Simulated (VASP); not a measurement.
# MgAl15N16 (a cell with a defect) in VASP: further runs, part 2 of 2

VASP 6.6.1.

## 3. Relaxation of the atoms, PBE

Contents of INCAR:

```
PREC = Accurate
ENCUT = 520
EDIFF = 1E-7
ISMEAR = -1
SIGMA = 0.01
LREAL = Auto
LASPH = T
NELM = 120
ALGO = Normal
ISIF = 2
LWAVE = F
LCHARG = F
GGA = PE
IBRION = 2
NSW = 100
EDIFFG = -0.03
NELECT = 128.0
GGA_COMPAT = F
NELMIN = 4
```

Contents of KPOINTS:

```
Automatic mesh
0
Gamma
  1 1 1
  0.25 0.25 0.25
```

Contents of POSCAR:

```
MgAl15N16
1.0
    6.2595139100      0.0000000600      0.0000000000
   -3.1297570100      5.4208980300      0.0000000000
    0.0000000000      0.0000000000     10.0348065900
Al Mg N
15 1 16
Direct
    0.3333333300      0.1666666700      0.2496176900
    0.3333333300      0.1666666700      0.7496176900
    0.1666666700      0.3333333300      0.9996176900
    0.3333333300      0.6666666700      0.2496176900
    0.1666666700      0.8333333300      0.4996176900
    0.3333333300      0.6666666700      0.7496176900
    0.1666666700      0.8333333300      0.9996176900
    0.8333333300      0.1666666700      0.2496176900
    0.6666666700      0.3333333300      0.4996176900
    0.8333333300      0.1666666700      0.7496176900
    0.6666666700      0.3333333300      0.9996176900
    0.8333333300      0.6666666700      0.2496176900
    0.6666666700      0.8333333300      0.4996176900
    0.8333333300      0.6666666700      0.7496176900
    0.6666666700      0.8333333300      0.9996176900
    0.1666666700      0.3333333300      0.4996176900
    0.3333333300      0.1666666700      0.4403823100
    0.1666666700      0.3333333300      0.1903823100
    0.3333333300      0.1666666700      0.9403823100
    0.1666666700      0.3333333300      0.6903823100
    0.3333333300      0.6666666700      0.4403823100
    0.1666666700      0.8333333300      0.1903823100
    0.3333333300      0.6666666700      0.9403823100
    0.1666666700      0.8333333300      0.6903823100
    0.8333333300      0.1666666700      0.4403823100
    0.6666666700      0.3333333300      0.1903823100
    0.8333333300      0.1666666700      0.9403823100
    0.6666666700      0.3333333300      0.6903823100
    0.8333333300      0.6666666700      0.4403823100
    0.6666666700      0.8333333300      0.1903823100
    0.8333333300      0.6666666700      0.9403823100
    0.6666666700      0.8333333300      0.6903823100
```

Potentials or basis: VASP PAW PBE potentials, release 64 (Al, Mg, N).

Launch:

```console
cat potpaw_PBE.64/Al/POTCAR potpaw_PBE.64/Mg/POTCAR potpaw_PBE.64/N/POTCAR > POTCAR
mpirun -np 1 vasp_std > vasp.out
```

Wall time 21 min (1 thread of Intel Xeon 8259CL, shared host); peak memory 0.49 GiB.

Results (log left out):

* Free energy: -229.7287 eV
* Energy gained by relaxing: 19.9 meV/atom
* Ionic steps: 12
* Largest force after relaxing: 0.015 eV/Å

Forces on the atoms (eV/Å):
```
Al   0.002 -0.001  0.005
Al  -0.004  0.002 -0.011
Al   0.000  0.000 -0.013
Al   0.000  0.003  0.005
Al   0.003  0.002  0.010
Al   0.000 -0.005 -0.011
Al   0.001  0.000 -0.006
Al  -0.002 -0.001  0.005
Al   0.000 -0.004  0.010
Al   0.004  0.002 -0.011
Al   0.000 -0.001 -0.006
Al   0.000  0.000  0.002
Al  -0.003  0.002  0.010
Al   0.000  0.000 -0.004
Al  -0.001  0.000 -0.006
Mg   0.000  0.000  0.010
N   -0.004  0.002  0.001
N    0.000  0.000  0.000
N    0.011 -0.007  0.002
N    0.000  0.000  0.008
N    0.000 -0.004  0.001
N    0.001  0.001  0.008
N    0.000  0.013  0.002
N    0.000  0.000 -0.015
N    0.004  0.002  0.001
N    0.000 -0.001  0.008
N   -0.011 -0.007  0.002
N    0.000  0.000 -0.015
N    0.000  0.000  0.007
N   -0.001  0.001  0.008
N    0.000  0.000  0.006
N    0.000  0.000 -0.015
```

The path:
```tsv
step	energy change (eV)	largest force (eV/Å)	pressure (GPa)
1	0.0000	2.8561	6.50
2	-0.3330	1.6327	7.17
3	-0.5763	0.4700	6.62
4	-0.6197	0.2693	6.66
5	-0.6235	0.2375	6.64
6	-0.6312	0.0792	6.65
7	-0.6313	0.0737	6.65
8	-0.6339	0.0792	6.66
9	-0.6343	0.0909	6.66
10	-0.6354	0.0364	6.66
11	-0.6354	0.0358	6.66
12	-0.6357	0.0155	6.66
```

Final structure:
```xyz
32
Lattice="6.2595 0.0000 0.0000 -3.1298 5.4209 0.0000 0.0000 0.0000 10.0348" Properties=species:S:1:pos:R:3 pbc="T T T"
Al    1.5703    0.9003    2.5251
Al    1.5598    0.9064    7.5331
Al    0.0000    1.8070   10.0228
Al    0.0000    3.6202    2.5251
Al   -1.5430    4.5301    4.9942
Al    0.0000    3.6081    7.5331
Al   -1.5662    4.5167    0.0037
Al    4.6892    0.9003    2.5251
Al    3.1298    1.7817    4.9942
Al    4.6997    0.9064    7.5331
Al    3.1298    1.8084    0.0037
Al    3.1298    3.6139    2.5198
Al    1.5430    4.5301    4.9942
Al    3.1298    3.6139    7.5064
Al    1.5662    4.5167    0.0037
Mg    0.0000    1.8070    5.0263
N     1.6357    0.8626    4.3781
N     0.0000    1.8070    1.8943
N     1.5751    0.8976    9.4459
N     0.0000    1.8070    7.0596
N     0.0000    3.6957    4.3781
N    -1.5727    4.5129    1.8889
N     0.0000    3.6257    9.4459
N    -1.5627    4.5187    6.9283
N     4.6238    0.8626    4.3781
N     3.1298    1.8160    1.8889
N     4.6844    0.8976    9.4459
N     3.1298    1.8044    6.9283
N     3.1298    3.6139    4.4185
N     1.5727    4.5129    1.8889
N     3.1298    3.6139    9.4186
N     1.5627    4.5187    6.9283
```

Levels at points of the mesh, in eV from the Fermi level:
| k point | band 61 | band 62 | band 63 | band 64 | band 65 | band 66 | band 67 | band 68 |
| --- | --- | --- | --- | --- | --- | --- | --- | --- |
| (0.25, 0.25, 0.25) | -1.05 | -0.80 | -0.48 | -0.31 | 4.99 | 5.53 | 5.69 | 5.73 |

Caveat: the k points lie up to 1.16 Å⁻¹ apart; the cell carries a net charge on a neutralising background, which shifts energy and pressure; the cell is charged against a uniform background, so pressure and absolute levels hang on convention.

## 4. Relaxation of the atoms, PBE

Contents of INCAR:

```
  PREC = Accurate
  ENCUT = 520
  EDIFF = 1E-7
  ISMEAR = -1
  SIGMA = 0.01
  LREAL = Auto
  LASPH = True
  NELM = 120
  ALGO = Normal
  ISIF = 2
  LWAVE = False
  LCHARG = False
  GGA = PE
  IBRION = 2
  NSW = 100
  EDIFFG = -0.03
  GGA_COMPAT = False
  NELMIN = 4
```

KPOINTS is that of step 3.

POSCAR is that of step 3.

Potentials or basis: VASP PAW PBE potentials, release 64 (Al, Mg, N).

Launch:

```console
cat potpaw_PBE.64/Al/POTCAR potpaw_PBE.64/Mg/POTCAR potpaw_PBE.64/N/POTCAR > POTCAR
mpirun -np 1 vasp_std > vasp.out
```

OUTCAR:

```text
PREC = Accurate
   ENCUT = 520
   EDIFF = 1E-7
   ISMEAR = -1
   LREAL = Auto
   LASPH = True
   NELM = 120
   ISIF = 2
   GGA = PE
   IBRION = 2
   NSW = 100
   EDIFFG = -0.03
   NELMIN = 4

 ion  position               nearest neighbor table
   1  0.333  0.167  0.250-  18 1.90  26 1.90  22 1.90  17 1.91   3 3.09  16 3.09  11 3.09   9 3.09
                             7 3.09   5 3.09  12 3.13  12 3.13   8 3.13   8 3.13   4 3.13   4 3.13
   2  0.333  0.167  0.750-  20 1.90  28 1.90  24 1.90  19 1.91   3 3.09  16 3.09  11 3.09   9 3.09
                             7 3.09   5 3.09  14 3.13  14 3.13  10 3.13  10 3.13   6 3.13   6 3.13
   3  0.167  0.333  1.000-  19 1.90  27 1.90  23 1.90  18 1.91   1 3.09   2 3.09   8 3.09  10 3.09
                             4 3.09   6 3.09  15 3.13  15 3.13  11 3.13  11 3.13   7 3.13   7 3.13
   4  0.333  0.667  0.250-  22 1.90  30 1.90  18 1.90  21 1.91   5 3.09   7 3.09  13 3.09  15 3.09
                             3 3.09  16 3.09   8 3.13   8 3.13  12 3.13  12 3.13   1 3.13   1 3.13
   5  0.167  0.833  0.500-  21 1.90  29 1.90  17 1.90  24 1.91   4 3.09   6 3.09  12 3.09  14 3.09
                             1 3.09   2 3.09   9 3.13   9 3.13  13 3.13  13 3.13  16 3.13  16 3.13
   6  0.333  0.667  0.750-  24 1.90  32 1.90  20 1.90  23 1.91   5 3.09   7 3.09  13 3.09  15 3.09
                             3 3.09  16 3.09  10 3.13  10 3.13  14 3.13  14 3.13   2 3.13   2 3.13
   7  0.167  0.833  1.000-  23 1.90  31 1.90  19 1.90  22 1.91   4 3.09   6 3.09  12 3.09  14 3.09
                             1 3.09   2 3.09  11 3.13  11 3.13  15 3.13  15 3.13   3 3.13   3 3.13
   8  0.833  0.167  0.250-  26 1.90  18 1.90  30 1.90  25 1.91   9 3.09  11 3.09   3 3.09  16 3.09
[... 459 lines left out ...]
------------------------ aborting loop because EDIFF is reached ----------------------------------------
[... 127 lines left out ...]
--------------------------------------- Ionic step       12  -------------------------------------------

 number of electron     126.9999989 magnetization

 Free energy of the ion-electron system (eV)
  ---------------------------------------------------
  ext. energy  EPLUGINS =         0.00000000
  ---------------------------------------------------
  free energy    TOTEN  =      -235.42312615 eV

  energy without entropy =     -235.40923313  energy(sigma->0) =     -235.41617964

 E-fermi :   5.5632     XC(G=0): -10.8159

 val. band max:        5.5631900867   @ k =   0.2500   0.2500   0.2500
 cond. band min:      11.2187047873   @ k =   0.2500   0.2500   0.2500
 fundamental gap:      5.6555147006
 Fermi energy:         5.5631962387

 k-point     1 :       0.2500    0.2500    0.2500
  band No.  band energies     occupation
      1      -8.7524      2.00000
      2      -8.3231      2.00000
      3      -8.1576      2.00000
      4      -8.0858      2.00000
      5      -7.8053      2.00000
      6      -7.7036      2.00000
[... 67 lines left out ...]
     74      12.5255      0.00000
     75      12.7804      0.00000
 [bands above 75 left out]

------------------------ aborting loop because EDIFF is reached ----------------------------------------

  FORCE on cell =-STRESS in cart. coord.  units (eV):
  Direction    XX          YY          ZZ          XY          YZ          ZX
  --------------------------------------------------------------------------------------
  -------------------------------------------------------------------------------------
  Total        2.1054889      2.1054889     10.0679065     -0.0000000     -0.0000000     -0.0000000
  in kB        9.9070119      9.9070118     47.3727830     -0.0000000     -0.0000000     -0.0000000
  external PRESSURE =      22.3956022 kB  Pullay stress =       0.0000000 kB
[... 47 lines left out ...]
  FREE ENERGIE OF THE ION-ELECTRON SYSTEM (eV)
  ---------------------------------------------------
  free  energy   TOTEN  =      -235.4231261521 eV

  energy  without entropy=     -235.4092331271  energy(sigma->0) =     -235.41617964

 reached required accuracy - stopping structural energy minimisation
```

OSZICAR:

```text
N       E                     dE             d eps       ncg     rms          rms(c)
DAV:   1     0.562218311564E+03    0.56222E+03   -0.59214E+04   160   0.142E+03
DAV:   2    -0.213875952083E+03   -0.77609E+03   -0.75375E+03   208   0.281E+02
DAV:   3    -0.268945616663E+03   -0.55070E+02   -0.54691E+02   184   0.820E+01
[... 135 lines left out ...]
DAV:   4    -0.235423129964E+03   -0.14345E-05   -0.79955E-05   184   0.315E-02    0.166E-02
DAV:   5    -0.235423126808E+03    0.31560E-05   -0.29050E-05   200   0.151E-02    0.706E-03
DAV:   6    -0.235423126099E+03    0.70951E-06   -0.50831E-06   192   0.834E-03    0.309E-03
DAV:   7    -0.235423126149E+03   -0.50284E-07   -0.10480E-06   184   0.401E-03    0.149E-03
DAV:   8    -0.235423126152E+03   -0.30423E-08   -0.10423E-07   104   0.139E-03
  12 F= -.23542313E+03 E0= -.23541618E+03  d E =-.137110E-03
```

Run time: 21 min. Hardware: 1 thread of Intel Xeon 8259CL, shared host; peak memory 0.5 GiB.

Results:

- Free energy: -235.4231 eV
- Energy gained by relaxing: 18.0 meV/atom
- Ionic steps: 12
- Pressure after relaxing: 2.2 GPa
- Largest force after relaxing: 0.010 eV/Å
- Band gap on the k mesh: zero (an odd number of electrons rules out a gap without spin polarisation)

Forces on the atoms (eV/Å):
```
Al   0.001 -0.001 -0.001
Al  -0.004  0.002  0.001
Al   0.000  0.000  0.001
Al   0.000  0.001 -0.001
Al   0.007  0.004 -0.001
Al   0.000 -0.004  0.001
Al  -0.007 -0.004 -0.002
Al  -0.001 -0.001 -0.001
Al   0.000 -0.008 -0.001
Al   0.004  0.002  0.001
Al   0.000  0.008 -0.002
Al   0.000  0.000  0.007
Al  -0.007  0.004 -0.001
Al   0.000  0.000  0.003
Al   0.007 -0.004 -0.002
Mg   0.000  0.000  0.007
N    0.001  0.000  0.002
N    0.000  0.000  0.001
N    0.007 -0.004 -0.002
N    0.000  0.000  0.004
N    0.000  0.001  0.002
N   -0.002 -0.001  0.005
N    0.000  0.008 -0.002
N    0.002  0.001 -0.010
N   -0.001  0.000  0.002
N    0.000  0.002  0.005
N   -0.007 -0.004 -0.002
N    0.000 -0.002 -0.010
N    0.000  0.000  0.009
N    0.002 -0.001  0.005
N    0.000  0.000 -0.009
N   -0.002  0.001 -0.010
```

The path:
```
step  energy change (eV)  largest force (eV/Å)  pressure (GPa)
   1              0.0000                2.6228            2.10
   2             -0.4866                0.7173            2.36
   3             -0.5203                0.4903            2.22
   4             -0.5641                0.1777            2.23
   5             -0.5642                0.1662            2.23
   6             -0.5723                0.1093            2.23
   7             -0.5723                0.1054            2.23
   8             -0.5749                0.0397            2.24
   9             -0.5750                0.0493            2.25
  10             -0.5758                0.0369            2.24
  11             -0.5758                0.0372            2.24
  12             -0.5759                0.0097            2.24
```

Final structure:
```cif
data_structure
_symmetry_space_group_name_H-M 'P 1'
_symmetry_Int_Tables_number 1
_cell_length_a 6.2595
_cell_length_b 6.2595
_cell_length_c 10.0348
_cell_angle_alpha 90.000
_cell_angle_beta 90.000
_cell_angle_gamma 120.000
_cell_volume 340.50
loop_
_atom_site_label
_atom_site_type_symbol
_atom_site_fract_x
_atom_site_fract_y
_atom_site_fract_z
_atom_site_occupancy
Al1 Al 0.33448 0.16552 0.24882 1
Al2 Al 0.33413 0.16587 0.75123 1
Al3 Al 0.16667 0.33333 0.99925 1
Al4 Al 0.33448 0.66896 0.24882 1
Al5 Al 0.16732 0.83366 0.50030 1
Al6 Al 0.33413 0.66826 0.75123 1
Al7 Al 0.16553 0.83277 0.99988 1
Al8 Al 0.83104 0.16552 0.24882 1
Al9 Al 0.66634 0.33268 0.50030 1
Al10 Al 0.83174 0.16587 0.75123 1
Al11 Al 0.66723 0.33447 0.99988 1
Al12 Al 0.83333 0.66667 0.24984 1
Al13 Al 0.66634 0.83366 0.50030 1
Al14 Al 0.83333 0.66667 0.74984 1
Al15 Al 0.66723 0.83277 0.99988 1
Mg1 Mg 0.16667 0.33333 0.49913 1
N1 N 0.34300 0.15700 0.43572 1
N2 N 0.16667 0.33333 0.19020 1
N3 N 0.33386 0.16614 0.94147 1
N4 N 0.16667 0.33333 0.70330 1
N5 N 0.34300 0.68600 0.43572 1
N6 N 0.16504 0.83252 0.18823 1
N7 N 0.33386 0.66772 0.94147 1
N8 N 0.16669 0.83335 0.69073 1
N9 N 0.81400 0.15700 0.43572 1
N10 N 0.66748 0.33496 0.18823 1
N11 N 0.83228 0.16614 0.94147 1
N12 N 0.66665 0.33331 0.69073 1
N13 N 0.83333 0.66667 0.44009 1
N14 N 0.66748 0.83252 0.18823 1
N15 N 0.83333 0.66667 0.93920 1
N16 N 0.66665 0.83335 0.69073 1
```

Levels at points of the mesh, in eV from the Fermi level:
```csv
k point,band 60,band 61,band 62,band 63,band 64,band 65,band 66,band 67
"(0.25, 0.25, 0.25)",-0.56,-0.53,-0.30,-0.09,0.00,5.66,6.14,6.34
```

Caveat: the k points lie up to 1.16 Å⁻¹ apart, too coarse for converged energies and pressures of a metal.
